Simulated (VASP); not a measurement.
## CoTc: equation of state with PBE

CoTc:

```
Tc Co
1.0
     2.65829    0.00000    0.00000
    -1.32915    2.30215    0.00000
     0.00000    0.00000    4.13265
Tc Co
1 1
Direct
  0.33333 0.66667 0.50000
  0.00000 0.00000 0.00000
```

The cell comes from a database or a generator and needn't be the stable form of this composition.

- Program: VASP 6.6.1
- Task: equation of state
- Functional: PBE
- Potentials or basis: VASP PAW PBE potentials, release 64 (Tc_pv, Co)
- Cutoff: 520 eV
- k mesh: 11 × 11 × 7
- Occupations: fermi-dirac, width 0.05 eV
- Spin: collinear spin, ferromagnetic start
- Starting moments: [0.0, 2.0] μB

```json
{
  "Equilibrium volume": "12.49 Å³/atom",
  "Bulk modulus at fixed shape and positions": "262 GPa",
  "Pressure derivative of the bulk modulus": "5.4"
}
```

Energy against volume, from the lowest point:
| volume (Å³/atom) | energy (meV/atom) |
| --- | --- |
| 11.887 | 25.74 |
| 12.140 | 7.82 |
| 12.393 | 0.00 |
| 12.645 | 1.00 |
| 12.898 | 9.71 |
| 13.151 | 25.18 |
| 13.404 | 46.68 |

All runs of the series together: 5.4 min on 1 thread of Intel(R) Xeon(R) 6975P-C (Granite Rapids), on a shared host.

Caveat: the cell was scaled at fixed shape and fractional positions, which overstates the stiffness of a crystal with free parameters, most of all of layers and chains.
